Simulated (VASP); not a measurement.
# Sc3InC (Pm-3m) in VASP: further runs, part 2 of 2

VASP 6.6.1.

## 3. Single point, PBEsol

This run uses another cell than the first one, of 18.34 Å³/atom, 1.028 times its volume.

The input, INCAR:

```
PREC = Accurate
ENCUT = 520
EDIFF = 1E-7
ISMEAR = -1
SIGMA = 0.3
LREAL = False
LASPH = True
NELM = 100
ALGO = Normal
ISIF = 2
LWAVE = False
LCHARG = False
GGA = PS
NBANDS = 33
```

The input, KPOINTS:

```
regular mesh
0
Gamma
  5 5 5
```

The input, POSCAR:

```
Sc3InC
1.0
    4.5098050660      0.0000000000      0.0000000000
    0.0000000000      4.5098050660      0.0000000000
    0.0000000000      0.0000000000      4.5098050660
Sc In C
3 1 1
Direct
    0.5000000000      0.0000000000      0.5000000000
    0.0000000000      0.5000000000      0.5000000000
    0.5000000000      0.5000000000      0.0000000000
    0.0000000000      0.0000000000      0.0000000000
    0.5000000000      0.5000000000      0.5000000000
```

Potentials or basis: VASP PAW PBE potentials, release 64 (Sc_sv, In_d, C).

Started as:

```bash
> cat potpaw_PBE.64/Sc_sv/POTCAR potpaw_PBE.64/In_d/POTCAR potpaw_PBE.64/C/POTCAR > POTCAR
> mpirun -np 1 vasp_std > vasp.out
```

OUTCAR:

```text
PREC = Accurate
   ENCUT = 520
   EDIFF = 1E-7
   ISMEAR = -1
   LREAL = False
   LASPH = True
   NELM = 100
   ISIF = 2
   GGA = PS

 ion  position               nearest neighbor table
   1  0.500  0.000  0.500-   5 2.25   5 2.25   4 3.19   2 3.19   3 3.19   4 3.19   2 3.19   3 3.19
                             3 3.19   3 3.19   2 3.19   4 3.19   4 3.19   2 3.19
   2  0.000  0.500  0.500-   5 2.25   5 2.25   4 3.19   1 3.19   3 3.19   4 3.19   1 3.19   4 3.19
                             4 3.19   1 3.19   3 3.19   3 3.19   3 3.19   1 3.19
   3  0.500  0.500  0.000-   5 2.25   5 2.25   4 3.19   1 3.19   1 3.19   2 3.19   2 3.19   1 3.19
[... 552 lines left out ...]
  -------------------------------------------------------------------------------------
  Total        0.1415138      0.1415138      0.1415138     -0.0000000     -0.0000000      0.0000000
  in kB        2.4719300      2.4719300      2.4719300     -0.0000000     -0.0000000      0.0000000
  external PRESSURE =       2.4719300 kB  Pullay stress =       0.0000000 kB

 VOLUME and BASIS-vectors are now :
 -----------------------------------------------------------------------------
  energy-cutoff  :      520.00
  volume of cell :       91.72
      direct lattice vectors                 reciprocal lattice vectors
     4.509805066  0.000000000  0.000000000     0.221739074  0.000000000  0.000000000
     0.000000000  4.509805066  0.000000000     0.000000000  0.221739074  0.000000000
     0.000000000  0.000000000  4.509805066     0.000000000  0.000000000  0.221739074

 POSITION                                       TOTAL-FORCE (eV/Angst)
 -----------------------------------------------------------------------------------
      2.25490      0.00000      2.25490         0.000000      0.000000      0.000000
      0.00000      2.25490      2.25490         0.000000      0.000000      0.000000
      2.25490      2.25490      0.00000         0.000000      0.000000      0.000000
      0.00000      0.00000      0.00000         0.000000      0.000000      0.000000
      2.25490      2.25490      2.25490         0.000000      0.000000      0.000000
 -----------------------------------------------------------------------------------
    total drift:                                0.000000      0.000000      0.000000

  FREE ENERGIE OF THE ION-ELECTRON SYSTEM (eV)
  ---------------------------------------------------
  free  energy   TOTEN  =       -36.3383335049 eV

  energy  without entropy=      -35.6137714786  energy(sigma->0) =      -35.97605249
```

OSZICAR:

```text
N       E                     dE             d eps       ncg     rms          rms(c)
DAV:   1     0.867167781208E+03    0.86717E+03   -0.22404E+04   660   0.179E+03
DAV:   2     0.627043095784E+02   -0.80446E+03   -0.78889E+03   812   0.692E+02
DAV:   3    -0.384375153734E+02   -0.10114E+03   -0.96987E+02  1074   0.289E+02
DAV:   4    -0.447162611090E+02   -0.62787E+01   -0.61954E+01  1056   0.619E+01
DAV:   5    -0.449485205254E+02   -0.23226E+00   -0.23187E+00  1104   0.137E+01    0.185E+01
DAV:   6    -0.366056070140E+02    0.83429E+01   -0.45754E+01  1038   0.406E+01    0.626E+00
DAV:   7    -0.364494411318E+02    0.15617E+00   -0.22749E+00  1006   0.105E+01    0.344E+00
DAV:   8    -0.363622872229E+02    0.87154E-01   -0.61001E-01   984   0.407E+00    0.107E+00
DAV:   9    -0.363414748225E+02    0.20812E-01   -0.17759E-01  1096   0.198E+00    0.562E-01
DAV:  10    -0.363383904884E+02    0.30843E-02   -0.17273E-02   926   0.918E-01    0.214E-01
DAV:  11    -0.363383453917E+02    0.45097E-04   -0.35543E-03  1088   0.316E-01    0.852E-02
DAV:  12    -0.363383345032E+02    0.10889E-04   -0.15121E-04  1061   0.932E-02    0.138E-02
DAV:  13    -0.363383337937E+02    0.70946E-06   -0.13021E-05  1016   0.302E-02    0.468E-03
DAV:  14    -0.363383335653E+02    0.22841E-06   -0.10097E-06   908   0.810E-03    0.232E-03
DAV:  15    -0.363383335049E+02    0.60393E-07   -0.48067E-07   712   0.448E-03
   1 F= -.36338334E+02 E0= -.35976052E+02  d E =-.724562E+00
```

stdout:

```text
POSCAR found type information on POSCAR ScInC
 POSCAR found :  3 types and       5 ions
 scaLAPACK will be used
 -----------------------------------------------------------------------------
|                                                                             |
|                                                                             |
|     You enforced a specific xc type in the INCAR file but a different       |
|     I HOPE YOU KNOW WHAT YOU ARE DOING!                                     |
|                                                                             |
 -----------------------------------------------------------------------------

 LDA part: xc-table for (Slater+PW92), standard interpolation
 POSCAR, INCAR and KPOINTS ok, starting setup
 FFT: planning ... GRIDC
 FFT: planning ... GRID_SOFT
 FFT: planning ... GRID
 WAVECAR not read
 entering main loop
```

It took 33 s on 1 thread of Intel Xeon Platinum 8259CL at 2.50GHz (Skylake/Cascade Lake), shared host; peak memory 0.21 GiB.

What came out:

* Free energy: -36.3383 eV
* Pressure: 0.2 GPa
* Band gap on the k mesh: none (metal or under the smearing width)

Levels at points of the mesh, in eV from the Fermi level:
```
           k point  band 21  band 22  band 23  band 24  band 25  band 26  band 27  band 28  band 29  band 30
(0.00, 0.00, 0.00)    -1.13    -1.13    -0.41    -0.41    -0.02    -0.02    -0.02     2.42     2.42     2.42
```

Caveat: the PAW data sets were made with another functional, which shifts forces and pressure a little.

## 4. Single point, PBEsol

This run uses another cell than the first one, of 20.35 Å³/atom, 1.141 times its volume.

The input, INCAR:

```
ALGO = Normal ; EDIFF = 1E-7
ENCUT = 520 ; GGA = PS
ISIF = 2 ; ISMEAR = -1
LASPH = T ; LCHARG = F
LREAL = F ; LWAVE = F
NBANDS = 33 ; NELM = 100
PREC = Accurate ; SIGMA = 0.3
```

The input, KPOINTS:

```
k-points
0
Gamma
  5 5 5
```

Changes to POSCAR since step 3:

```diff
@@ -2,5 +2,5 @@
 1.0
-    4.5098050660      0.0000000000      0.0000000000
-    0.0000000000      4.5098050660      0.0000000000
-    0.0000000000      0.0000000000      4.5098050660
+    4.6688704455      0.0000000000      0.0000000000
+    0.0000000000      4.6688704455      0.0000000000
+    0.0000000000      0.0000000000      4.6688704455
 Sc In C
```

Started as:

```bash
> cat potpaw_PBE.64/Sc_sv/POTCAR potpaw_PBE.64/In_d/POTCAR potpaw_PBE.64/C/POTCAR > POTCAR
> mpirun -np 1 vasp_std > vasp.out
```

Wall time 41 s (1 thread of Intel Xeon Platinum 8259CL at 2.50GHz (Skylake/Cascade Lake), shared host); peak memory 0.21 GiB.

The run converged. Its results:

```yaml
Free_energy: -36.0636 eV
Pressure: -8.4 GPa
Band_gap_on_the_k_mesh: none (metal or under the smearing width)
```

Levels at points of the mesh, in eV from the Fermi level:
```
           k point  band 23  band 24  band 25  band 26  band 27  band 28
(0.00, 0.00, 0.00)    -0.39    -0.39     0.02     0.02     0.02     2.16
```

Caveat: the PAW data sets were made with another functional, which shifts forces and pressure a little.

## 5. Summary

```tsv
cell	gap on the mesh (eV)	pressure (GPa)
Pm-3m, 17.84 Å³/atom	none	3.2
Pm-3m, 18.34 Å³/atom	none	0.2
Pm-3m, 20.35 Å³/atom	none	-8.4
```

Alike in all rows: task single point; level PBEsol; potentials or basis VASP PAW PBE potentials, release 64 (Sc_sv, In_d, C); no spin polarisation; k mesh 5 × 5 × 5; cutoff (eV) 520; smearing fermi-dirac 0.3 eV.

Every run on the cell as given and a fine mesh finds a metal.

Caveats: the PAW data sets were made with another functional, which shifts forces and pressure a little.

Absolute energies hang on the potentials; compare differences alone.
